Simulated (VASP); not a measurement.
BaAlSn, 3 atoms in the cell. Symmetry: P-6m2, No. 187, hexagonal system. The conventional cell has a = 4.697 Å, b = 4.697 Å, c = 5.177 Å, α = 90.00°, β = 90.00°, γ = 120.00°. Around Ba (site symmetry -6m2) lie 6 Al at 3.75 Å and 6 Sn at 3.75 Å. Around Al (site symmetry -6m2) lie 3 Sn at 2.71 Å. Sn (site symmetry -6m2) has 3 Al at 2.71 Å as nearest neighbours. The cell comes from a database or a generator and needn't be the stable form of this composition.

- Program: VASP 6.6.1
- Task: single point
- Functional: PBE
- Potentials or basis: VASP PAW PBE potentials, release 64 (Ba_sv, Al, Sn_d)
- Cutoff: 520 eV
- k mesh: 5 × 5 × 4
- Occupations: methfessel-paxton, width 0.1 eV
- Spin: no spin polarisation
- Dipole correction: no
- Further INCAR settings: ALGO = Normal; EDIFF = 1e-06; NBANDS = 20

Potentials or basis: VASP PAW PBE potentials, release 64 (Ba_sv, Al, Sn_d).

Command:

```console
$ cat potpaw_PBE.64/Ba_sv/POTCAR potpaw_PBE.64/Al/POTCAR potpaw_PBE.64/Sn_d/POTCAR > POTCAR
$ mpirun -np 1 vasp_std > vasp.out
```

Hardware: 1 thread of AMD EPYC 7R13 Processor (Zen 3), with other jobs on the host.

Problem. Estimate the wall time of this run.

Solution. It took 25 s on 1 thread of AMD EPYC 7R13 Processor (Zen 3), with other jobs on the host, peak memory 0.2 GiB. Counts: scf iterations 12, k points 15.
